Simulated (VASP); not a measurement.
Input of a VASP 6.6.1 run:

The input INCAR:

```
PREC = Accurate ; ENCUT = 520
EDIFF = 1E-6 ; ISMEAR = 0
SIGMA = 0.1 ; LREAL = F
LASPH = T ; NELM = 100
ALGO = Fast ; ISIF = 2
LWAVE = F ; LCHARG = F
GGA = PS ; NBANDS = 42
```

File KPOINTS:

```
regular mesh
0
Gamma
  2 2 2
```

File POSCAR:

```
RbS2
1.0
    3.7749914900      5.2130356300      0.0000000000
    3.7749914900     -5.2130356300      0.0000000000
    0.0000000000      0.0000000000     -7.8072431400
S Rb
6 3
Direct
    0.1443355778      0.3617455631      0.1902881687
    0.8811001863      0.6284642763      0.6299983121
    0.6489822736      1.0116916687      0.1031005421
    0.3254333659      0.0798250311      0.6371505166
    0.9767829052      0.0822584226      0.0650440867
    0.1581320163      0.8109541418      0.4986149311
    0.3419284868      0.6101867722      0.8196190237
   -0.2918581387      0.5314462284      0.2225688337
    0.8388203135      0.1128141496      0.5291452983
```

Potentials or basis: VASP PAW PBE potentials, release 64 (S, Rb_sv).

Run with:

```sh
$ cat potpaw_PBE.64/S/POTCAR potpaw_PBE.64/Rb_sv/POTCAR > POTCAR
$ mpirun -np 1 vasp_std > vasp.out
```

Problem. What does it give for the pressure?

Solution. -0.6 GPa.

Problem. Estimate the band gap on the k mesh.

Solution. None (metal or under the smearing width).

Forces in eV/Å, atoms in the order of the input:
```
S   -0.023 -0.028  0.033
S    0.064  0.015  0.029
S    0.063  0.079  0.047
S   -0.067  0.023  0.069
S    0.013 -0.012 -0.136
S   -0.002 -0.037 -0.044
Rb  -0.006 -0.008  0.004
Rb  -0.048 -0.034 -0.017
Rb   0.006  0.003  0.014
```

Caveat: the k mesh is coarse (spacing up to 0.51 Å⁻¹), so the values aren't converged; the PAW data sets were made with another functional, which shifts forces and pressure a little.

Time and hardware: the PBEsol single point behind this (9 atoms in its input) needed 1.9 min of wall time on one MPI rank of Intel Xeon Platinum 8488C (Sapphire Rapids). The host was shared with other jobs.
